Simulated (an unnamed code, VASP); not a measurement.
# Cross-check of Ga35N36 (V_Ga) between VASP and the unnamed code, part 2 of 2

Aim: how closely do two programs agree when they are given the same cell, functional and k mesh? Of the first pair: The structure shown is the start of the unnamed-code relaxation below; VASP solves that cell, so the two are compared at the walk's first step.

VASP 6.6.1 and the unnamed code.

So far. Step 3 (VASP: single point, r2SCAN, start cell, pair 1): The run ends at a pressure of -1.27 GPa, with forces up to 1.9 eV/Å.

## 5. The unnamed code: relaxation, r2SCAN

This run makes the geometry at which the two programs are then compared.

The structure compared here is the end of the unnamed-code relaxation.

This is the run of step 2 again, met here at its other cell.

## 6. VASP: single point, r2SCAN, relaxed atoms in a fixed cell, pair 2

The same cell, functional and mesh now go to VASP, with its own data sets.

The input, INCAR:

```
SYSTEM = Ga35N36
PREC = Accurate
ENCUT = 580
EDIFF = 1E-06
NELM = 120
ISMEAR = 0
SIGMA = 0.01
LREAL = Auto
ALGO = Normal
METAGGA = R2SCAN
LASPH = .TRUE.
NELECT = 634
NBANDS = 368
LORBIT = 11
LWAVE = .FALSE.
LCHARG = .FALSE.
ISIF = 2
ISYM = 0
GGA_COMPAT = .FALSE.
EFERMI = MIDGAP
LMIXTAU = .TRUE.
NCORE = 2
```

The input, POSCAR:

```
Ga35N36
1.0
    9.5498178171     -0.0000000087      0.0000000000
   -4.7749089011      8.2703848355      0.0000000000
    0.0000000000      0.0000000000     10.3676634600
Ga N
35 36
Direct
    0.2226000000      0.1113400000      0.2483400000
    0.1128000000      0.2224100000      0.5011400000
    0.2221400000      0.1111600000      0.7501500000
    0.1107300000      0.2218600000      0.9987600000
    0.2217800000      0.4436700000      0.2498100000
    0.1147100000      0.5601500000      0.5018400000
    0.2206200000      0.4441600000      0.7468200000
    0.1108100000      0.5568800000      0.9986200000
    0.2227200000      0.7779300000      0.2488400000
    0.1115600000      0.8900100000      0.4996100000
    0.2224300000      0.7789300000      0.7503800000
    0.1112600000      0.8897500000      0.9997700000
    0.5563500000      0.1110100000      0.2484300000
    0.4412500000      0.2218800000      0.5016700000
    0.5566400000      0.1122800000      0.7496500000
    0.4437500000      0.2218300000      0.9982300000
    0.5564000000      0.4439100000      0.2488500000
    0.5565700000      0.4444500000      0.7467000000
    0.4439300000      0.5560900000      0.9981300000
    0.5561600000      0.7770200000      0.2501600000
    0.4415200000      0.8866100000      0.5016200000
    0.5573400000      0.7806800000      0.7473000000
    0.4440700000      0.8899400000      0.9988200000
    0.8895800000      0.1112800000      0.2488700000
    0.7783300000      0.2230800000      0.4994500000
    0.8893600000      0.1123700000      0.7497600000
    0.7779700000      0.2231000000      0.9996400000
    0.8895100000      0.4447300000      0.2484200000
    0.7789200000      0.5603600000      0.5016700000
    0.8890800000      0.4446100000      0.7497000000
    0.7786700000      0.5570100000      0.9985800000
    0.8896700000      0.7783000000      0.2486400000
    0.7792000000      0.8889700000      0.5012500000
    0.8901700000      0.7791500000      0.7502400000
    0.7787300000      0.8902700000      0.9989700000
    0.2221400000      0.1113900000      0.4372700000
    0.1113700000      0.2215200000      0.1864300000
    0.2219600000      0.1114000000      0.9376100000
    0.1111300000      0.2219900000      0.6883400000
    0.1964000000      0.4321100000      0.4327000000
    0.1117800000      0.5562900000      0.1866600000
    0.2217400000      0.4448700000      0.9377200000
    0.1112200000      0.5571000000      0.6886500000
    0.2221600000      0.7792300000      0.4375500000
    0.1118300000      0.8890100000      0.1879700000
    0.2223300000      0.7789400000      0.9380300000
    0.1116500000      0.8895400000      0.6876700000
    0.5559400000      0.1117700000      0.4373600000
    0.4445600000      0.2216400000      0.1864100000
    0.5559300000      0.1120400000      0.9377600000
    0.4442600000      0.2221100000      0.6884400000
    0.5690700000      0.4323400000      0.4323100000
    0.4446100000      0.5548100000      0.1884900000
    0.5555900000      0.4451700000      0.9378600000
    0.4449400000      0.5572300000      0.7046800000
    0.5685000000      0.8032200000      0.4335100000
    0.4448800000      0.8886300000      0.1872300000
    0.5558000000      0.7788100000      0.9383300000
    0.4445000000      0.8902700000      0.6886000000
    0.8891600000      0.1122600000      0.4376000000
    0.7783800000      0.2224900000      0.1880400000
    0.8886400000      0.1120300000      0.9376700000
    0.7782300000      0.2230500000      0.6873100000
    0.8895100000      0.4453700000      0.4374000000
    0.7789300000      0.5563000000      0.1867600000
    0.8888000000      0.4450100000      0.9376500000
    0.7792400000      0.5569200000      0.6884300000
    0.8899100000      0.7792200000      0.4374600000
    0.7783000000      0.8887400000      0.1871400000
    0.8893300000      0.7788800000      0.9379200000
    0.7795300000      0.8904000000      0.6886400000
```

The input, KPOINTS:

```
Points of the shifted mesh
1
Reciprocal
 0.2500000000  0.2500000000  0.2500000000 1
```

PAW data sets: Ga_d and N (PBE family, release 64).

Command:

```sh
mpirun -np 8 vasp_std
```

Log:

```text
[banner, memory and clock lines left out]
running    8 mpi-ranks, on    1 nodes
[...]
[... a notice as in an earlier step ...]

 LDA part: xc-table for (None), standard interpolation
 POSCAR, INCAR and KPOINTS ok, starting setup
[...]
entering main loop
       N       E                     dE             d eps       ncg     rms          rms(c)
DAV:   1     0.129983155540E+05    0.12998E+05   -0.24068E+05   736   0.351E+03
DAV:   2     0.261718715000E+04   -0.10381E+05   -0.99366E+04   736   0.102E+03
DAV:   3    -0.414847398965E+03   -0.30320E+04   -0.28615E+04   864   0.357E+02
DAV:   4    -0.884643846860E+03   -0.46980E+03   -0.45602E+03   784   0.137E+02
DAV:   5    -0.944294674142E+03   -0.59651E+02   -0.59020E+02  1264   0.485E+01BRMIX: very serious problems
 the old and the new charge density differ
 old charge density:   635.00000 new  634.00000
    0.417E+01
DAV:   6    -0.829945323775E+03    0.11435E+03   -0.22709E+02  1176   0.559E+01    0.146E+01
DAV:   7    -0.780944158254E+03    0.49001E+02   -0.50611E+01   856   0.229E+01    0.128E+01
DAV:   8    -0.782439404296E+03   -0.14952E+01   -0.15341E+01   848   0.186E+01    0.964E+00
DAV:   9    -0.790625437510E+03   -0.81860E+01   -0.11248E+01   880   0.127E+01    0.618E+00
[...]
DAV:  23    -0.775198333426E+03   -0.27736E-04   -0.82113E-05   936   0.308E-02    0.795E-03
DAV:  24    -0.775198325403E+03    0.80231E-05   -0.12243E-05   752   0.132E-02    0.694E-03
DAV:  25    -0.775198325417E+03   -0.14086E-07   -0.15873E-06   496   0.184E-02
   1 F= -.77519833E+03 E0= -.77519833E+03  d E =-.508018E-63
```

OUTCAR, selected parts (step 6):

```text
 POSITION                                       TOTAL-FORCE (eV/Angst)
 -----------------------------------------------------------------------------------
      1.59415      0.92082      2.57471         0.009273      0.006214      0.000901
      0.01523      1.83942      5.19565        -0.006531     -0.013916      0.006912
      1.59062      0.91934      7.77730         0.000628     -0.000120      0.002779
     -0.00191      1.83487     10.35481        -0.002082      0.002352     -0.002989
     -0.00053      3.66932      2.58995        -0.003289     -0.001463     -0.004774
     -1.57921      4.63266      5.20291         0.002072      0.004767      0.012444
     -0.01394      3.67337      7.74278        -0.010659     -0.008923     -0.003358
     -1.60084      4.60561     10.35336         0.010801     -0.001239     -0.006020
     -1.58761      6.43378      2.57989         0.004437      0.002260      0.004946
     -3.18434      7.36073      5.17979        -0.002812     -0.002030      0.000542
     -1.59515      6.44205      7.77969         0.001054      0.005633      0.006621
     -3.18596      7.35857     10.36528        -0.003320     -0.000061     -0.002685
      4.78298      0.91810      2.57564        -0.005923      0.010176     -0.002959
      3.15440      1.83503      5.20115         0.008349     -0.010488      0.011215
[...]
-----------------------------------------------------------------------------------
    total drift:                               -0.009813      0.010850     -0.195375

  FREE ENERGIE OF THE ION-ELECTRON SYSTEM (eV)
  ---------------------------------------------------
  free  energy   TOTEN  =      -775.1983254166 eV

  energy  without entropy=     -775.1983254166  energy(sigma->0) =     -775.19832542

[... 1 part as in an earlier step ...]
```

The run ends at a pressure of -0.55 GPa, with forces up to 0.055 eV/Å.

## 7. Side by side

Both answers:

| quantity | unnamed code | VASP | difference |
| --- | --- | --- | --- |
| gap on the k mesh (eV) | 0.239 | 0.238 | +0.001 |

A gap on the mesh is an upper bound, since the band edges may lie between its points. The cell carries a charge of +1 e against a uniform background, so its pressure also hangs on how the neutralising background is counted, and in a defect's cell a gap may be the spacing between its levels.

## 8. Results

```
r.m.s. force difference (single point, r2SCAN, start cell, pair 1)                            : 2.6 % of the r.m.s. force
difference in gap on the k mesh (single point, r2SCAN, relaxed atoms in a fixed cell, pair 2) : 0.0013 eV
```

What this shows: The r.m.s. force difference is 2.6 % of the r.m.s. force (single point, r2SCAN, start cell, pair 1), within the 3 % picked in this series as the mark of a large difference. How closely two codes agree says nothing of how well the functional describes the real material.

[Lines on the potential files, build, host, timing and source positions are cut from VASP's logs without a mark.]

[Logs are printed without paths, hosts, clocks, repeated set-up lines and the standing remarks that a program may print on its own settings, such as how far it seeks lower states.]

[Hosts, paths, dates, database ids (printed as entryN), source tags and the programs' standing remarks are cut or masked in the printed files.]

[VASP runs that did not converge can be left out without a line of their own.]
